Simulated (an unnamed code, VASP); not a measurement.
# TiS2: VASP beside the unnamed code, part 2 of 2

One calculation is typed for both programs; each brings its own data sets. How far apart do they land? The cell is taken from a series of runs on this material, whose earlier steps may have relaxed, scaled, displaced or heated it; both programs get it as it stands.

VASP 6.6.1 and the unnamed code.

So far: Set-up; VASP: zone-centre phonons, PBEsol with D3(BJ).

### 3. The unnamed code: zone-centre phonons, PBEsol with D3(BJ)

Level of this step: the unnamed code beside VASP: Kohn-Sham DFT, plane waves, PBEsol with D3(BJ) (unnamed code).

The unnamed code runs on its PAW soft_1 files.

The same cell, functional, mesh and smearing now go to the unnamed code, which takes its cutoff from its data sets.

Input file input.yaml:

```yaml
crystal:
  lattice:
    - [3.2408503074, 0.0, 0.0]
    - [-1.6204251537, 2.8066586961, 0.0]
    - [0.0, 0.0, 5.2002063153]
  atoms:
    - { symbol: S, position: [0.3333333333, 0.6666666667, 0.2779910874] }
    - { symbol: S, position: [0.6666666667, 0.3333333333, 0.7220089126] }
    - { symbol: Ti, position: [0.0, 0.0, 0.0] }
kpoints:
  mp_grid: { grid: [15, 15, 8] }
hamiltonian:
  xc: pbesol
  dispersion: d3bj
  pseudopotentials: { kind: paw, paw: { folder: soft_1 }, xc_functional: pbe }
scf:
  occupations: { method: methfessel_paxton, width: 0.2 }
output:
  eigenvalues: true
phonons:
  method: dfpt
```

Command:

```
> dft run input.yaml --threads 4 --pin off --max-ram 10240MiB --backend cpu --events-out ev --progress --plain --runs-dir out
```

Numbers of over 12 decimals in the logs are rounded to 6 here.

Log:

```text
Engine: dft, aarch64-unknown-linux-gnu
Pseudopotentials: kind: paw
Pseudopotential: S, paw, valence charge 6, recommended cutoff 420 eV (normal), soft_1/S.paw
Pseudopotential: Ti, paw, valence charge 12, recommended cutoff 420 eV (normal), soft_1/Ti.paw
Functional definition: PBEsol
  exchange = pbesol_x
  correlation = pbesol_c
Crystal: 3 atoms, lattice volume = 47.301 Å³
Basis set: ecut = 420 eV, 941 PW (Γ), exchange–correlation on 48×48×72 points (8 copies of the dense FFT grid, shifted against one another)
Bands: 16, of which v1, the nominal top of the filled ones, is band 12 counted from 1 (11 counted from 0)
Symmetry: 12 space group operations
k-points: 488 of 1800 (irreducible under 2 space group operations, time reversal used)
Non-local potential: S, projectors of the file, l = 0: 2, l = 1: 2, l = 2: 1
Non-local potential: Ti, projectors of the file, l = 0: 3, l = 1: 2, l = 2: 3, l = 3: 1
PAW form: soft (Blöchl's): semilocal exchange-correlation on the pseudo side does not see the compensation charge
PAW frozen core: S, regenerated for the run's functional, and the local potential with it (the file was generated under x = pbe(κ = 0.804, μ = 0.219515), c = pbe(β = 0.066725))
PAW frozen core: Ti, regenerated for the run's functional, and the local potential with it (the file was generated under x = pbe(κ = 0.804, μ = 0.219515), c = pbe(β = 0.066725))
PAW one-centre angular grid: S, 110 points (default); XC on 64 Gauss nodes
PAW one-centre angular grid: Ti, 590 points (default); XC on 64 Gauss nodes
Initial density: superposition of atomic densities (chi_scale 0.1, normalization cell, long waves kept (reshape's long-wave potential 0.03 eV rms))
Initial wavefunctions: pseudopotential atomic-orbital guess
Functional: x = pbesol(κ = 0.804, μ = 0.123457), c = pbesol(β = 0.046)
SCF iter   1: F=—  HF=-4251.422219 eV  |F-HF|=—  |Δ(HF+E_count)|=         —  Δρ=1.21e-1  dr2=2.12e1  ethr=3.10e-3  ⟨swp⟩=5.3  Hψ=41729  notcnv=0
preconditioner: auto → Kerker (q_TF=auto, 2.437 Å⁻¹)  [metal: Δε(μ)=0.015 eV  Ē_g=6.945 eV  σ=0.200 eV  W_gap=0.06  n_scr=10 (ndim 8)  ℏωp=21.6 eV  f_vac=0.000  D(μ)=1.26/eV (n_scr^D=2)]
SCF iter   2: F=—  HF=-4249.773223 eV  |F-HF|=—  |Δ(HF+E_count)|=    1.65e0  S|Δr|=    0.00e0  Δρ=6.38e-2  dr2=7.03e0  ethr=3.10e-3  ⟨swp⟩=2.9  Hψ=14760  notcnv=0
SCF iter   3: F=—  HF=-4248.843090 eV  |F-HF|=—  |Δ(HF+E_count)|=   9.30e-1  S|Δr|=    0.00e0  Δρ=1.27e-2  dr2=2.10e-1  ethr=3.10e-3  ⟨swp⟩=3.5  Hψ=14210  notcnv=0  defer=9
SCF iter   4: F=—  HF=-4248.809855 eV  |F-HF|=—  |Δ(HF+E_count)|=   3.32e-2  S|Δr|=    0.00e0  Δρ=3.83e-3  dr2=7.86e-3  ethr=8.77e-4  ⟨swp⟩=1.9  Hψ=12070  notcnv=0
SCF iter   5: F=—  HF=-4248.808623 eV  |F-HF|=—  |Δ(HF+E_count)|=   1.23e-3  S|Δr|=    0.00e0  Δρ=1.54e-3  dr2=1.46e-3  ethr=3.27e-5  ⟨swp⟩=2.2  Hψ=11289  notcnv=0
SCF iter   6: F=—  HF=-4248.808617 eV  |F-HF|=—  |Δ(HF+E_count)|=   5.67e-6  S|Δr|=    0.00e0  Δρ=4.29e-4  dr2=1.19e-4  ethr=6.10e-6  ⟨swp⟩=2.5  Hψ=11729  notcnv=0
SCF iter   7: F=—  HF=-4248.808614 eV  |F-HF|=—  |Δ(HF+E_count)|=   3.89e-6  S|Δr|=    0.00e0  Δρ=6.93e-5  dr2=3.14e-6  ethr=4.96e-7  ⟨swp⟩=2.9  Hψ=13945  notcnv=0
SCF iter   8: F=—  HF=-4248.808615 eV  |F-HF|=—  |Δ(HF+E_count)|=   1.63e-6  S|Δr|=    0.00e0  Δρ=1.28e-5  dr2=8.68e-8  ethr=1.31e-8  ⟨swp⟩=2.2  Hψ=11043  notcnv=0
SCF iter   9: F=—  HF=-4248.808614 eV  |F-HF|=—  |Δ(HF+E_count)|=   9.88e-7  S|Δr|=    0.00e0  Δρ=4.86e-6  dr2=1.33e-8  ethr=3.62e-10  ⟨swp⟩=2.5  Hψ=12229  notcnv=0
SCF iter  10: F=—  HF=-4248.808614 eV  |F-HF|=—  |Δ(HF+E_count)|=   1.01e-9  S|Δr|=    0.00e0  Δρ=4.75e-7  dr2=1.13e-10  ethr=5.53e-11  ⟨swp⟩=2.6  Hψ=12424  notcnv=0
SCF iter  11: F=-4248.808614 eV  HF=-4248.808614 eV  |F-HF|=1.82e-12  |Δ(HF+E_count)|=  5.37e-11  S|Δr|=    0.00e0  Δρ=9.66e-8  dr2=3.42e-12  ethr=1.00e-12  ⟨swp⟩=8.1  Hψ=44822  notcnv=0
the search or the solves at the SCF's close seem to have found levels that the self-consistency loop had missed (the run counts 1). By its estimate they hold under 1e-12 electrons; where the run keeps them, the occupations were computed again with them
SCF 1 converged in 11 iterations: F = -4248.808614 eV  dr2 = 3.42e-12
  greatest PAW one-centre occupation: 0.998 electrons in one spin orbital (limit 2), on the Ti atom at site 2 (counted from 0), in its partial waves of l = 0
DFPT response loops at Γ: preconditioner auto → Kerker (q_TF=auto, 2.437 Å⁻¹) (partly filled bands, converged f_vac=0.000); β = 1.00, the filter's whole step (`scf.mixing.beta` (0.50) is not read by the response loops under this deck's `scf.mixing.preconditioner`; to damp them name `kerker` or `kerker_dos`, under which they read `scf.mixing.beta`, and type it under 1.00, their step now; both keys bind the ground state too); Broyden in place of MSR1
SCF converged after 11 iterations
Stability not checked: this state was not tested for a lower state beside it, because cold or Methfessel-Paxton smearing, or corrected tetrahedra, fill the levels in a way that the test cannot read (fill_not_monotonic; see scf.lower_state_search)
Free energy (F): -4248.808614 eV
Harris-Foulkes:  -4248.808614 eV  (|F-HF|=1.82e-12)
Internal energy: -4248.808217 eV  (E = F + TS)
E sigma→0 (E₀):  -4248.808515 eV
Entropy (-TS):   -0.000397 eV (-0.132 meV/atom)
Fermi energy:    10.560628 eV
--- Per-component energies (eV) ---
  E_band       = -149.322537
  E_kinetic    = 496.066864
  E_local      = -1355.483379  (includes V_loc(G=0)·N_el)
  E_nonlocal   = 130.935472
  E_hartree    = 542.435840
  E_xc         = -294.016446
  E_vxc        = -313.829444  (∫ρ·V_xc dr)
  E_paw        = -2201.298415  (= ΣΔE_a)
  E_vpaw       = -191.883675  (= ΣTr[D̂ρ^β])
  E_aug_tail   = -0.000079  (compensation charges beyond the density's cutoff)
  E_ewald      = -1566.492880
  E_disp       = -1.218477  (pairwise vdW)
  E_core_change = 0.263283  (= ΣΔE_core)
  E_smearing   = -0.000397  (= −TS)
  E_closure    = 0.000000  (closes the sum)
  Σ components = -4248.808614   (vs F -4248.808614, Δ=0.00e0)
--- Band table (eV; the first three rows and the last of 488) ---
  k-point 0: bands = [... 8 lower, 7.8328, 11.0473, 11.0473, 11.2903, 11.2903, 11.3314, 11.3635, 14.0552]
  k-point 1: bands = [... 8 lower, 7.8521, 10.4902, 10.9516, 10.9516, 11.2860, 11.2860, 11.9314, 14.1880]
  k-point 2: bands = [... 8 lower, 7.9009, 9.4270, 10.7478, 10.7478, 11.2641, 11.2641, 12.2608, 14.5022]
  k-point 487: bands = [... 8 lower, 6.7107, 7.2739, 7.8009, 8.6489, 11.7529, 12.5294, 12.9467, 13.9854]
--- Phonons (Γ-DFPT): 4 representative perturbations + reference, on 488 of 1800 k-points (Σ response iterations 12) ---
  k mesh reduced under 2 symmetry operations, with k and −k counted as one. Each operation leaves every solved perturbation unchanged. A smaller set is not used because it would not reduce the number of displacements times k-points to solve
  ASR residual: 2.939e-5 → 0.000e0 eV/Å²; symmetrization residual: 4.607e-6 eV/Å²
  pairwise dispersion correction: d3bj (s6 = 1.0, s8 = 2.9491, a1 = 0.4466, a2_bohr = 6.1742), with the weights of each atom's references fixed at the reference crystal's, and the forces and stress that the weights' published response gives there kept as a pressure on the atom's counted neighbours (hamiltonian.dispersion)
  ASR residual per site (eV/Å²): 4.26e-6 4.26e-6 2.94e-5
  Γ frequencies (cm⁻¹): 0.00 0.00 0.00 229.76 229.76 257.48 257.48 373.33 429.54
  non-analytic LO–TO correction: not included (Born effective charges unavailable; polar crystals: no LO–TO splitting at Γ)
```

Elapsed: 40 s, on 4 threads of Arm Neoverse V1, shared host; peak memory 1.3 GiB.

The column dr2 measures how far the density is from self-consistency, as an energy; F and HF (Harris–Foulkes) agree once it is small.

### 4. Side by side

Known differences besides the potentials themselves: the cutoff is 420 eV in the unnamed code and 500 eV in VASP; the unnamed code makes its cores anew for this functional, VASP keeps those of its PBE data sets; the unnamed code takes the dispersion share of the force constants at frozen C6 weights, VASP differentiates the full forces; VASP uses finite displacements, the unnamed code perturbation theory. Total energies have different zeros and are not compared.

The two programs side by side:

```
                  quantity  unnamed  VASP  difference
optical mode 1 to 2 (cm⁻¹)   229.8  229.1     +0.29 %
optical mode 3 to 4 (cm⁻¹)   257.5  257.6     -0.03 %
     optical mode 5 (cm⁻¹)   373.3  373.2     +0.03 %
     optical mode 6 (cm⁻¹)   429.5  430.2     -0.15 %
```

Modes are paired by rising frequency, not by their patterns, so a pair may set unlike modes beside each other; they are those without the splitting of longitudinal modes.

### 5. Outcome

| Item | Value |
| --- | --- |
| r.m.s. difference of the optical zone-centre modes, each program's sorted by frequency (zone-centre phonons, PBEsol with D3(BJ)) | 0.47 cm⁻¹ |

**Reading.** The r.m.s. difference of the optical zone-centre modes, each program's sorted by frequency is 0.47 cm⁻¹ (zone-centre phonons, PBEsol with D3(BJ)). Such differences can come from data sets, numerical settings and the points named under the comparisons, not from the functional's error against experiment.

[Lines on the potential files, build, host, timing and source positions are cut from VASP's logs without a mark.]

[Logs are printed without paths, hosts, clocks, repeated set-up lines and the standing remarks that a program may print on its own settings, such as how far it seeks lower states.]

[Hosts, paths, dates, database ids (printed as entryN), source tags and the programs' standing remarks are cut or masked in the printed files.]

[VASP runs that did not converge can be left out without a line of their own.]
